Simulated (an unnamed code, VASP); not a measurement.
# AlCo: VASP beside the unnamed code

Wanted: the spread between two codes on one cell, functional and k mesh. The cell is taken from a series of runs on this material, whose earlier steps may have relaxed, scaled, displaced or heated it; both programs get it as it stands.

Main program and level: unnamed code; plane waves, with VASP 6.6.1 beside it; PBEsol.

## 1. The starting structure

The structure is trigonal, space group R-3m (No. 166). Conventional cell: a = 3.871 Å, b = 3.871 Å, c = 4.969 Å, α = 90.00°, β = 90.00°, γ = 120.00°. Al has 8 Co at 2.38 to 2.48 Å nearest. Nearest to Co lie 8 Al at 2.38 to 2.48 Å. Farther neighbours are not listed.

As a file:

```
Al Co
1.0
     2.78131    0.04376    0.04376
     0.04376    2.78131    0.04376
     0.04376    0.04376    2.78131
Al Co
1 1
Direct
  0.00000 0.00000 0.00000
  0.50000 0.50000 0.50000
```

## 2. VASP: zone-centre phonons, PBEsol

Second derivatives magnify differences that forces hide, and they need a tight electronic threshold.

Lines of VASP's logs that name or quote its potential files are left out.

INCAR

```
SYSTEM = AlCo
PREC = Accurate
ENCUT = 600
EDIFF = 1E-08
NELM = 120
ISMEAR = 1
SIGMA = 0.2
LREAL = .FALSE.
ALGO = Normal
GGA = PS
NBANDS = 12
LASPH = .TRUE.
LORBIT = 11
LWAVE = .FALSE.
LCHARG = .FALSE.
ISIF = 2
IBRION = 8
GGA_COMPAT = .FALSE.
KPAR = 2
```

POSCAR

```
AlCo
1.0
    2.7813059832      0.0437633225      0.0437633225
    0.0437633225      2.7813059832      0.0437633225
    0.0437633225      0.0437633225      2.7813059832
Al Co
1 1
Direct
    0.0000000000      0.0000000000      0.0000000000
    0.5000000000      0.5000000000      0.5000000000
```

KPOINTS

```
Automatic mesh
0
Gamma
16 16 16
0 0 0
```

PAW data sets: Al and Co (PBE family, release 64).

Launch:

```console
mpirun -np 2 vasp_std
```

Numbers of over 12 decimals in the logs are rounded to 6 here.

Output:

```text
[banner, memory and clock lines left out]
running    2 mpi-ranks, on    1 nodes
 distrk:  each k-point on    1 cores,    2 groups
 distr:  one band on    1 cores,    1 groups

 POSCAR found type information on POSCAR AlCo
 POSCAR found :  2 types and       2 ions
|                                                                             |
|               ----> ADVICE to this user running VASP <----                  |
|                                                                             |
|     You enforced a specific xc type in the INCAR file but a different       |
|     [... a line on the potential file left out ...]
|     I HOPE YOU KNOW WHAT YOU ARE DOING!                                     |
|                                                                             |

 LDA part: xc-table for (Slater+PW92), standard interpolation
 POSCAR, INCAR and KPOINTS ok, starting setup
 FFT: planning ... GRIDC
 FFT: planning ... GRID_SOFT
 FFT: planning ... GRID
 WAVECAR not read
 entering main loop
       N       E                     dE             d eps       ncg     rms          rms(c)
DAV:   1     0.400912776805E+02    0.40091E+02   -0.58618E+03 10076   0.120E+03
DAV:   2    -0.131315516442E+02   -0.53223E+02   -0.49029E+02 10292   0.195E+02
DAV:   3    -0.149218261551E+02   -0.17903E+01   -0.17733E+01 11972   0.418E+01
DAV:   4    -0.149496463277E+02   -0.27820E-01   -0.27811E-01 11320   0.469E+00
DAV:   5    -0.149505585295E+02   -0.91220E-03   -0.91218E-03 12240   0.934E-01    0.139E+01
DAV:   6    -0.173916340463E+02   -0.24411E+01   -0.63524E+01 11196   0.111E+02    0.169E+01
DAV:   7    -0.130726462282E+02    0.43190E+01   -0.29471E+01 11252   0.705E+01    0.202E+00
DAV:   8    -0.130347530004E+02    0.37893E-01   -0.19955E-01 11036   0.371E+00    0.116E+00
DAV:   9    -0.130198953724E+02    0.14858E-01   -0.24221E-02 13656   0.200E+00    0.300E-01
DAV:  10    -0.130194470095E+02    0.44836E-03   -0.45004E-04 11784   0.200E-01    0.157E-01
DAV:  11    -0.130194219862E+02    0.25023E-04   -0.23845E-05 12432   0.404E-02    0.753E-03
DAV:  12    -0.130194214395E+02    0.54671E-06   -0.25948E-06 12844   0.182E-02    0.516E-03
DAV:  13    -0.130194214447E+02   -0.52853E-08   -0.11297E-07 12588   0.288E-03    0.925E-04
DAV:  14    -0.130194214696E+02   -0.24811E-07   -0.30882E-09  6836   0.563E-04    0.321E-04
DAV:  15    -0.130194214779E+02   -0.83268E-08   -0.68809E-10  5764   0.365E-04
   1 F= -.13019421E+02 E0= -.13020158E+02  d E =0.220844E-02
 Linear response reoptimize wavefunctions to high precision
DAV:   1    -0.130194214772E+02    0.66473E-09   -0.16902E-10  6428   0.127E-04
DAV:   2    -0.130194214772E+02    0.90949E-12   -0.31361E-11  5624   0.601E-05
 Linear response DOF=           2
 Linear response progress:
  Degree of freedom:   1/  2
       N       E                     dE             d eps       ncg     rms          rms(c)
RMM:   1    -0.622697122569E-02   -0.62270E-02    0.62131E-04 59136   0.651E-01
RMM:   2    -0.587753589799E-02    0.34944E-03   -0.14151E-04 39955   0.234E-01    0.621E-02
RMM:   3    -0.586338697725E-02    0.14149E-04   -0.11873E-04 42983   0.859E-02    0.305E-02
RMM:   4    -0.594669981268E-02   -0.83313E-04   -0.46357E-05 42948   0.512E-02    0.601E-03
RMM:   5    -0.595539029840E-02   -0.86905E-05   -0.28963E-06 44214   0.126E-02    0.225E-03
RMM:   6    -0.595789716787E-02   -0.25069E-05   -0.13662E-07 45047   0.287E-03    0.760E-04
RMM:   7    -0.595783039911E-02    0.66769E-07   -0.11442E-08 42907   0.124E-03    0.636E-04
RMM:   8    -0.595770303278E-02    0.12737E-06   -0.54712E-09 46257   0.482E-04    0.304E-04
RMM:   9    -0.595797389677E-02   -0.27086E-06   -0.32668E-10 47402   0.142E-04    0.659E-05
RMM:  10    -0.595797863969E-02   -0.47429E-08    0.81484E-10 47820   0.504E-05    0.209E-05
 first order change of Fermi-energy  -0.42100E-04
 force on displaced ion       1 direction 1 :  -9.328   1.083   1.083
 Linear response progress:
  Degree of freedom:   2/  2
       N       E                     dE             d eps       ncg     rms          rms(c)
RMM:   1    -0.167884710011E+00   -0.16788E+00   -0.10367E-01 39127   0.261E+00
RMM:   2    -0.167624478932E+00    0.26023E-03   -0.27576E-03 39833   0.552E-01    0.172E-01
RMM:   3    -0.167532984616E+00    0.91494E-04   -0.18512E-04 41700   0.115E-01    0.103E-01
RMM:   4    -0.167914877526E+00   -0.38189E-03   -0.23927E-04 44557   0.118E-01    0.744E-03
RMM:   5    -0.167880900067E+00    0.33977E-04   -0.56952E-06 46302   0.249E-02    0.535E-03
RMM:   6    -0.167860704805E+00    0.20195E-04   -0.33348E-07 41788   0.679E-03    0.384E-03
RMM:   7    -0.167831272251E+00    0.29433E-04   -0.12451E-07 39010   0.509E-03    0.334E-04
RMM:   8    -0.167825903706E+00    0.53685E-05   -0.23101E-08 48126   0.146E-03    0.202E-04
RMM:   9    -0.167827271707E+00   -0.13680E-05   -0.39120E-09 48310   0.461E-04    0.401E-05
RMM:  10    -0.167827331116E+00   -0.59410E-07   -0.13431E-09 49464   0.147E-04    0.207E-05
RMM:  11    -0.167827281532E+00    0.49585E-07   -0.88570E-10 49269   0.557E-05    0.548E-06
RMM:  12    -0.167827329685E+00   -0.48154E-07   -0.91052E-10 49778   0.291E-05    0.257E-06
RMM:  13    -0.167827341969E+00   -0.12283E-07   -0.92948E-10 49854   0.213E-05    0.583E-07
RMM:  14    -0.167827338922E+00    0.30465E-08   -0.89301E-10 43000   0.171E-05    0.159E-07
 first order change of Fermi-energy  -0.90578E-03
 force on displaced ion       2 direction 1 :  -9.329   1.081   1.081
 Linear response finished
```

Hardware: 2 MPI ranks of Intel Xeon 6975P-C (Granite Rapids), shared host.

Parts of OUTCAR (step 2):

```text
ion  position               nearest neighbor table
   1  0.000  0.000  0.000-   2 2.38   2 2.38   2 2.38   2 2.38   2 2.38   2 2.38   2 2.48   2 2.48

  LATTYP: Found a trigonal (rhomboedric) cell.
 ALAT       =     2.7819945056
 COS(alpha) =     0.0317015076

 Subroutine GETGRP returns: Found 12 space group operations
 (whereof 12 operations were pure point group operations)

The static configuration has the point symmetry D_3d.

 Found    417 irreducible k-points:

   k-points           NKPTS =    417   k-points in BZ     NKDIM =    417   number of bands    NBANDS=     12

   dimension x,y,z NGX =    24 NGY =   24 NGZ =   24
   dimension x,y,z NGXF=    48 NGYF=   48 NGZF=   48

   ENCUT  =  600.0 eV  44.10 Ry    6.64 a.u.   5.56  5.56  5.56*2*pi/ulx,y,z

   NELECT =      12.0000    total number of electrons

 k-points in reciprocal lattice and weights: Automatic mesh
   0.00000000  0.00000000  0.00000000       0.000
   0.06250000 -0.00000000  0.00000000       0.001
   0.12500000 -0.00000000  0.00000000       0.001
   0.18750000  0.00000000  0.00000000       0.001
   0.25000000 -0.00000000  0.00000000       0.001
   0.31250000  0.00000000  0.00000000       0.001
   0.37500000  0.00000000  0.00000000       0.001
   0.43750000 -0.00000000  0.00000000       0.001
   0.50000000 -0.00000000  0.00000000       0.001
[...]
-0.43750000  0.50000000  0.43750000       0.001
   0.50000000  0.50000000  0.50000000       0.000

 average (electrostatic) potential at core
       1 -67.8019       2 -76.7154

  Total        1.3489857      1.3489857      1.3489857     -0.6665568     -0.6665568     -0.6665568
  in kB      100.5289012    100.5289012    100.5289012    -49.6730398    -49.6730398    -49.6730398
  external PRESSURE =     100.5289012 kB  Pullay stress =       0.0000000 kB

  energy-cutoff  :      600.00
  volume of cell :       21.50
      direct lattice vectors                 reciprocal lattice vectors
     2.781305983  0.043763323  0.043763323     0.359718687 -0.005572424 -0.005572424
     0.043763323  2.781305983  0.043763323    -0.005572424  0.359718687 -0.005572424
     0.043763323  0.043763323  2.781305983    -0.005572424 -0.005572424  0.359718687

 POSITION                                       TOTAL-FORCE (eV/Angst)
 -----------------------------------------------------------------------------------
      0.00000      0.00000      0.00000         0.000000      0.000000     -0.000000
      1.43442      1.43442      1.43442        -0.000000     -0.000000      0.000000
 -----------------------------------------------------------------------------------
    total drift:                                0.000000     -0.000000     -0.000000

 Eigenvectors and eigenvalues of the dynamical matrix
 ----------------------------------------------------

   1 f  =   11.725105 THz    73.671006 2PiTHz  391.107398 cm-1    48.491115 meV
             X         Y         Z           dx          dy          dz
      0.000000  0.000000  0.000000     0.669474   -0.252012   -0.417462
      1.434416  1.434416  1.434416    -0.452957    0.170508    0.282449

   2 f  =   11.725105 THz    73.671006 2PiTHz  391.107398 cm-1    48.491115 meV
             X         Y         Z           dx          dy          dz
      0.000000  0.000000  0.000000    -0.095523    0.627543   -0.532020
      1.434416  1.434416  1.434416     0.064630   -0.424587    0.359958

   3 f  =    9.725768 THz    61.108806 2PiTHz  324.416717 cm-1    40.222528 meV
             X         Y         Z           dx          dy          dz
      0.000000  0.000000  0.000000     0.478129    0.478129    0.478129
      1.434416  1.434416  1.434416    -0.323615   -0.323615   -0.323615

   4 f/i=    0.000327 THz     0.002057 2PiTHz    0.010923 cm-1     0.001354 meV
             X         Y         Z           dx          dy          dz
      0.000000  0.000000  0.000000    -0.199294    0.456329   -0.257035
      1.434416  1.434416  1.434416    -0.294557    0.674457   -0.379899

   5 f/i=    0.000327 THz     0.002057 2PiTHz    0.010923 cm-1     0.001354 meV
             X         Y         Z           dx          dy          dz
      0.000000  0.000000  0.000000     0.411861   -0.033337   -0.378524
      1.434416  1.434416  1.434416     0.608733   -0.049272   -0.559461

   6 f/i=    0.001389 THz     0.008730 2PiTHz    0.046345 cm-1     0.005746 meV
             X         Y         Z           dx          dy          dz
      0.000000  0.000000  0.000000     0.323615    0.323615    0.323615
      1.434416  1.434416  1.434416     0.478129    0.478129    0.478129

 ELASTIC MODULI CONTR FROM IONIC RELAXATION (kBar)
 Direction    XX          YY          ZZ          XY          YZ          ZX
 --------------------------------------------------------------------------------
 XX           0.0000      0.0000      0.0000      0.0000      0.0000      0.0000
 YY           0.0000      0.0000      0.0000      0.0000      0.0000      0.0000
 ZZ           0.0000      0.0000      0.0000      0.0000      0.0000      0.0000
 XY           0.0000      0.0000      0.0000      0.0000      0.0000      0.0000
 YZ           0.0000      0.0000      0.0000      0.0000      0.0000      0.0000
 ZX           0.0000      0.0000      0.0000      0.0000      0.0000      0.0000
 --------------------------------------------------------------------------------
```

This run has no spin polarisation, so a moment on Co, if there is one, isn't seen.

## 3. The unnamed code: zone-centre phonons, PBEsol

The unnamed code runs on its PAW soft_1 files.

The same cell, functional, mesh and smearing now go to the unnamed code, which takes its cutoff from its data sets.

input.yaml

```yaml
crystal:
  lattice:
    - [2.7813059832, 0.0437633225, 0.0437633225]
    - [0.0437633225, 2.7813059832, 0.0437633225]
    - [0.0437633225, 0.0437633225, 2.7813059832]
  atoms:
    - { symbol: Al, position: [0.0, 0.0, 0.0] }
    - { symbol: Co, position: [0.5, 0.5, 0.5] }
kpoints:
  mp_grid: { grid: [16, 16, 16] }
hamiltonian:
  xc: pbesol
  pseudopotentials: { kind: paw, paw: { folder: soft_1 }, xc_functional: pbe }
scf:
  occupations: { method: methfessel_paxton, width: 0.2 }
output:
  eigenvalues: true
phonons:
  method: dfpt
```

Launch:

```console
dft run input.yaml --threads 4 --pin off --max-ram 10240MiB --backend cpu --events-out ev --progress --plain --runs-dir out
```

Output:

```text
Engine: dft, aarch64-unknown-linux-gnu
Pseudopotentials: kind: paw
Pseudopotential: Al, paw, valence charge 3, recommended cutoff 420 eV (normal), soft_1/Al.paw
Pseudopotential: Co, paw, valence charge 17, recommended cutoff 420 eV (normal), soft_1/Co.paw
Functional definition: PBEsol
  exchange = pbesol_x
  correlation = pbesol_c
Crystal: 2 atoms, lattice volume = 21.499 Å³
Basis set: ecut = 420 eV, 431 PW (Γ), exchange–correlation on 40×40×40 points (8 copies of the dense FFT grid, shifted against one another)
Bands: 14, of which v1, the nominal top of the filled ones, is band 10 counted from 1 (9 counted from 0)
Symmetry: 12 space group operations
k-points: 1098 of 4096 (irreducible under 2 space group operations, time reversal used)
Non-local potential: Al, projectors of the file, l = 0: 2, l = 1: 2, l = 2: 1
Non-local potential: Co, projectors of the file, l = 0: 3, l = 1: 2, l = 2: 3, l = 3: 1
PAW form: soft (Blöchl's): semilocal exchange-correlation on the pseudo side does not see the compensation charge
PAW frozen core: Al, regenerated for the run's functional, and the local potential with it (the file was generated under x = pbe(κ = 0.804, μ = 0.219515), c = pbe(β = 0.066725))
PAW frozen core: Co, regenerated for the run's functional, and the local potential with it (the file was generated under x = pbe(κ = 0.804, μ = 0.219515), c = pbe(β = 0.066725))
PAW one-centre angular grid: Al, 110 points (default); XC on 64 Gauss nodes
PAW one-centre angular grid: Co, 590 points (default); XC on 64 Gauss nodes
Initial density: superposition of atomic densities (chi_scale 0.1, normalization cell, long waves kept (reshape's long-wave potential 0.00 eV rms))
Initial wavefunctions: pseudopotential atomic-orbital guess
Functional: x = pbesol(κ = 0.804, μ = 0.123457), c = pbesol(β = 0.046)
SCF iter   1: F=—  HF=-5618.914472 eV  |F-HF|=—  |Δ(HF+E_count)|=         —  Δρ=6.42e-2  dr2=7.39e-1  ethr=3.10e-3  ⟨swp⟩=4.1  Hψ=69916  notcnv=0
preconditioner: auto → none  [metal: Δε(μ)=0.003 eV  Ē_g=9.008 eV  σ=0.200 eV  W_gap=0.01  n_scr=6 (ndim 8)  ℏωp=27.7 eV  f_vac=0.000  D(μ)=0.80/eV (n_scr^D=6)  sad-step TF]
SCF iter   2: F=—  HF=-5618.900045 eV  |F-HF|=—  |Δ(HF+E_count)|=   1.44e-2  S|Δr|=    0.00e0  Δρ=7.20e-2  dr2=9.67e-1  ethr=3.10e-3  ⟨swp⟩=1.0  Hψ=24159  notcnv=0
SCF iter   3: F=—  HF=-5618.724491 eV  |F-HF|=—  |Δ(HF+E_count)|=   1.76e-1  S|Δr|=    0.00e0  Δρ=1.39e-2  dr2=3.28e-2  ethr=3.10e-3  ⟨swp⟩=2.1  Hψ=19929  notcnv=0
SCF iter   4: F=—  HF=-5618.717885 eV  |F-HF|=—  |Δ(HF+E_count)|=   6.61e-3  S|Δr|=    0.00e0  Δρ=1.12e-3  dr2=1.41e-4  ethr=1.64e-4  ⟨swp⟩=1.1  Hψ=23457  notcnv=0  defer=13
SCF iter   5: F=—  HF=-5618.717887 eV  |F-HF|=—  |Δ(HF+E_count)|=   2.54e-6  S|Δr|=    0.00e0  Δρ=2.62e-4  dr2=8.34e-6  ethr=7.05e-7  ⟨swp⟩=2.0  Hψ=21785  notcnv=0  defer=13
SCF iter   6: F=—  HF=-5618.717880 eV  |F-HF|=—  |Δ(HF+E_count)|=   7.47e-6  S|Δr|=    0.00e0  Δρ=2.41e-5  dr2=8.39e-8  ethr=4.17e-8  ⟨swp⟩=2.4  Hψ=22218  notcnv=0  defer=13
SCF iter   7: F=—  HF=-5618.717880 eV  |F-HF|=—  |Δ(HF+E_count)|=   7.07e-7  S|Δr|=    0.00e0  Δρ=2.53e-6  dr2=4.20e-10  ethr=4.19e-10  ⟨swp⟩=2.5  Hψ=22051  notcnv=0  defer=13
SCF iter   8: F=-5618.717880 eV  HF=-5618.717880 eV  |F-HF|=9.09e-12  |Δ(HF+E_count)|=  3.28e-10  S|Δr|=    0.00e0  Δρ=3.30e-7  dr2=9.72e-12  ethr=1.00e-12  ⟨swp⟩=4.1  Hψ=76962  notcnv=0
SCF 1 converged in 8 iterations: F = -5618.717880 eV  dr2 = 9.72e-12
  greatest PAW one-centre occupation: 1.001 electrons in one spin orbital (limit 2), on the Co atom at site 1 (counted from 0), in its partial waves of l = 1
DFPT response loops at Γ: preconditioner auto → Kerker (q_TF=auto, 2.696 Å⁻¹) (partly filled bands, converged f_vac=0.000); β = 1.00, the filter's whole step (`scf.mixing.beta` (0.50) is not read by the response loops under this deck's `scf.mixing.preconditioner`; to damp them name `kerker` or `kerker_dos`, under which they read `scf.mixing.beta`, and type it under 1.00, their step now; both keys bind the ground state too); Broyden in place of MSR1
SCF converged after 8 iterations
Stability not checked: this state was not tested for a lower state beside it, because cold or Methfessel-Paxton smearing, or corrected tetrahedra, fill the levels in a way that the test cannot read (fill_not_monotonic; see scf.lower_state_search)
Free energy (F): -5618.717880 eV
Harris-Foulkes:  -5618.717880 eV  (|F-HF|=9.09e-12)
Internal energy: -5618.720141 eV  (E = F + TS)
E sigma→0 (E₀):  -5618.718446 eV
Entropy (-TS):   0.002261 eV (1.130 meV/atom)
Fermi energy:    15.667543 eV
Step filling:    the computed levels leave a gap of 0.0155 eV = 0.1 smearing widths at the electron count; against every level under it full and every level over it empty, smearing changes F+E_penalty+E_count by +0.684 meV and its σ→0 estimate by +0.119 meV
--- Per-component energies (eV) ---
  E_band       = -262.710446
  E_kinetic    = 325.132447
  E_local      = -3401.292828  (includes V_loc(G=0)·N_el)
  E_nonlocal   = 450.819244
  E_hartree    = 1541.039764
  E_xc         = -132.619629
  E_vxc        = -152.356581  (∫ρ·V_xc dr)
  E_paw        = -2000.960209  (= ΣΔE_a)
  E_vpaw       = -567.092386  (= ΣTr[D̂ρ^β])
  E_aug_tail   = -0.000014  (compensation charges beyond the density's cutoff)
  E_ewald      = -2401.046476
  E_core_change = 0.207559  (= ΣΔE_core)
  E_smearing   = 0.002261  (= −TS)
  E_closure    = -0.000000  (closes the sum)
  Σ components = -5618.717880   (vs F -5618.717880, Δ=0.00e0)
--- Band table (eV; the first three rows and the last of 1098) ---
  k-point 0: bands = [... 6 lower, 12.3075, 14.6876, 14.6876, 14.8320, 21.9135, 21.9135, 22.1604, 24.7021]
  k-point 1: bands = [... 6 lower, 12.3304, 14.6419, 14.6729, 14.8084, 21.1990, 22.0232, 22.1956, 24.6863]
  k-point 2: bands = [... 6 lower, 12.3965, 14.5165, 14.5945, 14.7821, 19.8278, 22.3407, 22.4969, 24.6403]
  k-point 1097: bands = [... 6 lower, 11.4126, 15.4179, 15.4179, 17.4166, 18.2482, 18.2482, 20.6002, 21.0089]
--- Phonons (Γ-DFPT): 2 representative perturbations + reference, on 1098 of 4096 k-points (Σ response iterations 6) ---
  k mesh reduced under 2 symmetry operations, with k and −k counted as one. Each operation leaves every solved perturbation unchanged. A smaller set is not used because it would not reduce the number of displacements times k-points to solve
  ASR residual: 7.869e-5 → 0.000e0 eV/Å²; symmetrization residual: 1.817e-6 eV/Å²
  ASR residual per site (eV/Å²): 2.55e-7 7.87e-5
  Γ frequencies (cm⁻¹): 0.00 0.00 0.00 323.20 389.62 389.62
  non-analytic LO–TO correction: not included (Born effective charges unavailable; polar crystals: no LO–TO splitting at Γ)
```

It took 19 s on 4 threads of Arm Neoverse V2, shared host; peak memory 1.2 GiB.

## 4. Differences

Known differences besides the potentials themselves: the data sets hold 20 valence electrons in the unnamed code (on its PAW soft_1 files) and 12 in VASP; the cutoff is 420 eV in the unnamed code and 600 eV in VASP; the unnamed code makes its cores anew for this functional, VASP keeps those of its PBE data sets. Total energies have different zeros and are not compared.

Both answers:

```
                  quantity  unnamed  VASP  difference
     optical mode 1 (cm⁻¹)   323.2  324.4     -0.38 %
optical mode 2 to 3 (cm⁻¹)   389.6  391.1     -0.38 %
```

Modes are paired by rising frequency, not by their patterns, so a pair may set unlike modes beside each other; they are those without the splitting of longitudinal modes.

## 5. What came out

- r.m.s. difference of the optical zone-centre modes, each program's sorted by frequency (zone-centre phonons, PBEsol): 1.4 cm⁻¹

**Reading.** The r.m.s. difference of the optical zone-centre modes, each program's sorted by frequency is 1.4 cm⁻¹ (zone-centre phonons, PBEsol). The data sets hold unlike numbers of valence electrons (20 in the unnamed code and 12 in VASP), so part of the differences may come from the potentials. How closely two codes agree says nothing of how well the functional describes the real material.

[Lines on the potential files, build, host, timing and source positions are cut from VASP's logs without a mark.]

[Logs are printed without paths, hosts, clocks, repeated set-up lines and the standing remarks that a program may print on its own settings, such as how far it seeks lower states.]

[Hosts, paths, dates, database ids (printed as entryN), source tags and the programs' standing remarks are cut or masked in the printed files.]

[VASP runs that did not converge can be left out without a line of their own.]
